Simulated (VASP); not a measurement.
# YSb (Fm-3m) in VASP: notebook, part 2 of 2

VASP 6.6.1. The steps go on from the part before.

## Step 4: Single point, PBE

This run uses another cell than the first one, of 31.58 Å³/atom, 1.058 times its volume.

Contents of INCAR:

```
PREC = Accurate ; ENCUT = 520
EDIFF = 1E-6 ; ISMEAR = 0
SIGMA = 0.1 ; LREAL = F
LASPH = T ; NELM = 60
ALGO = Fast ; ISIF = 2
LWAVE = F ; LCHARG = T
GGA = PE ; LELF = T
LVHAR = T ; NBANDS = 15
```

Contents of KPOINTS:

```
regular mesh
0
Gamma
  12 12 12
```

Contents of POSCAR:

```
YSb
1.0
    0.0000000000      3.1609442037      3.1609442037
    3.1609442037      0.0000000000      3.1609442037
    3.1609442037      3.1609442037      0.0000000000
Y Sb
1 1
Direct
    0.5000000000      0.5000000000      0.5000000000
    0.0000000000      0.0000000000      0.0000000000
```

Potentials or basis: VASP PAW PBE potentials, release 64 (Y_sv, Sb).

Run with:

```console
$ cat potpaw_PBE.64/Y_sv/POTCAR potpaw_PBE.64/Sb/POTCAR > POTCAR
$ mpirun -np 1 vasp_std > vasp.out
```

OUTCAR:

```text
PREC = Accurate
   ENCUT = 520
   EDIFF = 1E-6
   ISMEAR = 0
   LREAL = F
   LASPH = T
   NELM = 60
   ISIF = 2
   GGA = PE

 ion  position               nearest neighbor table
   1  0.500  0.500  0.500-   2 3.16   2 3.16   2 3.16   2 3.16   2 3.16   2 3.16
   2  0.000  0.000  0.000-   1 3.16   1 3.16   1 3.16   1 3.16   1 3.16   1 3.16

  LATTYP: Found a face centered cubic cell.
 ALAT       =     6.3218884074

  Lattice vectors:

 A1 = (   0.0000000000,   3.1609442037,   3.1609442037)
 A2 = (   3.1609442037,   0.0000000000,   3.1609442037)
 A3 = (   3.1609442037,   3.1609442037,   0.0000000000)

Analysis of symmetry for initial positions (statically):
=====================================================================
 Subroutine PRICEL returns:
 Original cell was already a primitive cell.

 Routine SETGRP: Setting up the symmetry group for a
 face centered cubic supercell.

 Subroutine GETGRP returns: Found 48 space group operations
 (whereof 48 operations were pure point group operations)
 out of a pool of 48 trial point group operations.

The static configuration has the point symmetry O_h .

Analysis of symmetry for dynamics (positions and initial velocities):
=====================================================================
 Subroutine PRICEL returns:
 Original cell was already a primitive cell.

 Routine SETGRP: Setting up the symmetry group for a
 face centered cubic supercell.

 Subroutine GETGRP returns: Found 48 space group operations
 (whereof 48 operations were pure point group operations)
 out of a pool of 48 trial point group operations.

The dynamic configuration has the point symmetry O_h .

 Subroutine INISYM returns: Found 48 space group operations
 (whereof 48 operations are pure point group operations),
 and found     1 'primitive' translations

----------------------------------------------------------------------------------------

                                     Primitive cell

  volume of cell :      63.1656

  direct lattice vectors                    reciprocal lattice vectors
     0.000000000  3.160944204  3.160944204    -0.158180584  0.158180584  0.158180584
     3.160944204  0.000000000  3.160944204     0.158180584 -0.158180584  0.158180584
     3.160944204  3.160944204  0.000000000     0.158180584  0.158180584 -0.158180584

  length of vectors
     4.470250163  4.470250163  4.470250163     0.273976808  0.273976808  0.273976808

  position of ions in fractional coordinates (direct lattice)
     0.500000000  0.500000000  0.500000000
     0.000000000  0.000000000  0.000000000

  ion indices of the primitive-cell ions
   primitive index   ion index
                 1           1
                 2           2

----------------------------------------------------------------------------------------

 KPOINTS: regular mesh

Automatic generation of k-mesh.
 Grid dimensions read from file:
 generate k-points for:   12   12   12

 Generating k-lattice:

  Cartesian coordinates                     Fractional coordinates (reciprocal lattice)
    -0.013181715  0.013181715  0.013181715     0.083333333  0.000000000  0.000000000
     0.013181715 -0.013181715  0.013181715     0.000000000  0.083333333  0.000000000
     0.013181715  0.013181715 -0.013181715     0.000000000  0.000000000  0.083333333

  Length of vectors
     0.022831401  0.022831401  0.022831401

[... 39 lines left out ...]
   dimension x,y,z NGXF=    72 NGYF=   72 NGZF=   72
   ions per type =               1   1
   NGX,Y,Z   is equivalent  to a cutoff of  13.39, 13.39, 13.39 a.u.
   NGXF,Y,Z  is equivalent  to a cutoff of  26.78, 26.78, 26.78 a.u.
 SYSTEM =  unknown system
   PREC   = accura    normal or accurate (medium, high low for compatibility)
   ISTART =      0    job   : 0-new  1-cont  2-samecut
   ICHARG =      2    charge: 1-file 2-atom 10-const
   ISPIN  =      1    spin polarized calculation?
   LNONCOLLINEAR =      F non collinear calculations
   LSORBIT =      F    spin-orbit coupling
   LASPH  =      T    aspherical Exc in radial PAW
   ENCUT  =  520.0 eV  38.22 Ry    6.18 a.u.   8.31  8.31  8.31*2*pi/ulx,y,z
   NELM   =     60;   NELMIN=  2; NELMDL= -5     # of ELM steps
   EDIFF  = 0.1E-05   stopping-criterion for ELM
   LREAL  =      F    real-space projection
   EDIFFG = 0.1E-04   stopping-criterion for IOM
   NSW    =      0    number of steps for IOM
   IBRION =     -1    ionic relax: 0-MD 1-quasi-New 2-CG
   NFREE  =      0    steps in history (QN), initial steepest desc. (CG)
   ISIF   =      2    stress and relaxation
   ISYM   =      2    0-nonsym 1-usesym 2-fastsym
   POTIM  = 0.5000    time-step for ionic-motion
   TEBEG  =    0.0;   TEEND  =   0.0 temperature during run
   PSTRESS=    0.0 pullay stress
   NELECT =      16.0000    total number of electrons
   NUPDOWN=      -1.0000    fix difference up-down
   EMIN   =  10.00;   EMAX   =-10.00  energy-range for DOS
   EFERMI =   0.00;   METHOD = LEGACY
   ISMEAR =     0;   SIGMA  =   0.10  broadening in eV -4-tet -1-fermi 0-gaus
   EFERMI_NEDOS =   21; number of points for ismear=-14 and -15
   IALGO  =     68    algorithm
   IMIX   =      4    mixing-type and parameters
     AMIX     =   0.40;   BMIX     =  1.00
     AMIX_MAG =   1.60;   BMIX_MAG =  1.00
  volume/ion in A,a.u.               =      31.58       213.13
  Fermi-wavevector in a.u.,A,eV,Ry     =   1.035829  1.957433 14.598254  1.072941
  Thomas-Fermi vector in A             =   2.170191
   LORBIT       =      0    0 simple, 1 ext, 2 COOP (PROOUT), +10 PAW based schemes
   GGA     = PE    functional components
   LHFCALC =     F    Hartree Fock is set to
   AEXX    =    0.0000 exact exchange contribution
   IVDW    =     0    specifies the selected vdW correction
   LEPSILON=     F    determine dielectric tensor
   LRPA    =     F    only Hartree local field effects (RPA)
 non-spin polarized calculation
 RMM-DIIS sequential band-by-band and
 Gauss-broadening in eV      SIGMA  =   0.10
  energy-cutoff  :      520.00
  volume of cell :       63.17
 maximum number of plane-waves:      1731
 NGX is ok and might be reduce to    36
   NGX = 17   NGY = 17   NGZ = 17

 number of electron      16.0000001 magnetization

 Free energy of the ion-electron system (eV)
  ---------------------------------------------------
  ext. energy  EPLUGINS =         0.00000000
  ---------------------------------------------------
  free energy    TOTEN  =       -12.88386848 eV

  energy without entropy =      -12.88243995  energy(sigma->0) =      -12.88315422

 E-fermi :   4.7209     XC(G=0):  -9.4024

 val. band max:        4.7178705928   @ k =   0.5000   0.4167   0.0000
 cond. band min:       4.8025549908   @ k =   0.0833   0.0000   0.0000
 fundamental gap:      0.0846843980
 Fermi energy:         4.7208910722

 k-point     1 :       0.0000    0.0000    0.0000
  band No.  band energies     occupation
      1     -38.4990      2.00000
      2     -18.4351      2.00000
      3     -18.4351      2.00000
      4     -18.4351      2.00000
      5      -4.9614      2.00000
      6       5.2766      0.00000
      7       5.2766      0.00000
      8       5.2766      0.00000
      9       5.7391      0.00000
     10       5.7391      0.00000
     11       5.7391      0.00000
     12       6.2420      0.00000
     13       6.2420      0.00000
     14       8.0577      0.00000
[... 401 lines left out ...]
      2     -18.5005      2.00000
      3     -18.4525      2.00000
      4     -18.4419      2.00000
      5      -3.6993      2.00000
      6       0.9945      2.00000
      7       2.7335      2.00000
      8       3.0382      2.00000
      9       6.9793      0.00000
     10       7.2679      0.00000
     11       7.2946      0.00000
     12       8.7562      0.00000
     13       9.3289      0.00000
     14       9.8340      0.00000
     15      11.9990      0.00000

 [... further k-points ...]

------------------------ aborting loop because EDIFF is reached ----------------------------------------

  FORCE on cell =-STRESS in cart. coord.  units (eV):
  Direction    XX          YY          ZZ          XY          YZ          ZX
  --------------------------------------------------------------------------------------
  -------------------------------------------------------------------------------------
  Total       -1.1794800     -1.1794800     -1.1794800      0.0000000      0.0000000      0.0000000
  in kB      -29.9171828    -29.9171828    -29.9171828      0.0000000      0.0000000      0.0000000
  external PRESSURE =     -29.9171828 kB  Pullay stress =       0.0000000 kB

 VOLUME and BASIS-vectors are now :
 -----------------------------------------------------------------------------
  energy-cutoff  :      520.00
  volume of cell :       63.17
      direct lattice vectors                 reciprocal lattice vectors
     0.000000000  3.160944204  3.160944204    -0.158180584  0.158180584  0.158180584
     3.160944204  0.000000000  3.160944204     0.158180584 -0.158180584  0.158180584
     3.160944204  3.160944204  0.000000000     0.158180584  0.158180584 -0.158180584

 POSITION                                       TOTAL-FORCE (eV/Angst)
 -----------------------------------------------------------------------------------
      3.16094      3.16094      3.16094        -0.000000     -0.000000     -0.000000
      0.00000      0.00000      0.00000         0.000000      0.000000      0.000000
 -----------------------------------------------------------------------------------
    total drift:                                0.000000      0.000000      0.000000

  FREE ENERGIE OF THE ION-ELECTRON SYSTEM (eV)
  ---------------------------------------------------
  free  energy   TOTEN  =       -12.8838684800 eV

  energy  without entropy=      -12.8824399502  energy(sigma->0) =      -12.88315422
```

OSZICAR:

```text
N       E                     dE             d eps       ncg     rms          rms(c)
DAV:   1     0.524574774710E+02    0.52457E+02   -0.69398E+03  2160   0.920E+02
DAV:   2    -0.959957747027E+01   -0.62057E+02   -0.58481E+02  2898   0.203E+02
DAV:   3    -0.137030725130E+02   -0.41035E+01   -0.40626E+01  3671   0.359E+01
[... 12 lines left out ...]
RMM:  16    -0.128838869632E+02    0.10175E-04   -0.10572E-04  3257   0.589E-02    0.118E-01
RMM:  17    -0.128838834113E+02    0.35518E-05   -0.29283E-05  3153   0.299E-02    0.809E-02
RMM:  18    -0.128838759452E+02    0.74661E-05   -0.17782E-05  3104   0.247E-02    0.737E-02
RMM:  19    -0.128838692488E+02    0.66964E-05   -0.24665E-05  3328   0.337E-02    0.617E-02
RMM:  20    -0.128838684800E+02    0.76874E-06   -0.75996E-06  2569   0.193E-02
   1 F= -.12883868E+02 E0= -.12883154E+02  d E =-.142853E-02
```

It took 3.5 min on 1 thread of AMD EPYC 7R43 (Zen 3), shared host; peak memory 0.24 GiB.

What came out:

```yaml
Free_energy: -12.8839 eV
Pressure: -3.0 GPa
Band_gap_on_the_k_mesh: none (metal or under the smearing width)
```

## Step 5: Summary

```csv
task,cell,cutoff (eV),gap on the mesh (eV),pressure (GPa)
single point,"Fm-3m, 29.85 Å³/atom",520,none,0.0
relaxation of cell and atoms,relaxed,600,none,0.0
single point,"Fm-3m, 31.58 Å³/atom",520,none,-3.0
```

Alike in all rows: level PBE; potentials or basis VASP PAW PBE potentials, release 64 (Y_sv, Sb); no spin polarisation; k mesh 12 × 12 × 12; smearing gaussian 0.1 eV.

Absolute energies hang on the potentials; compare differences alone.
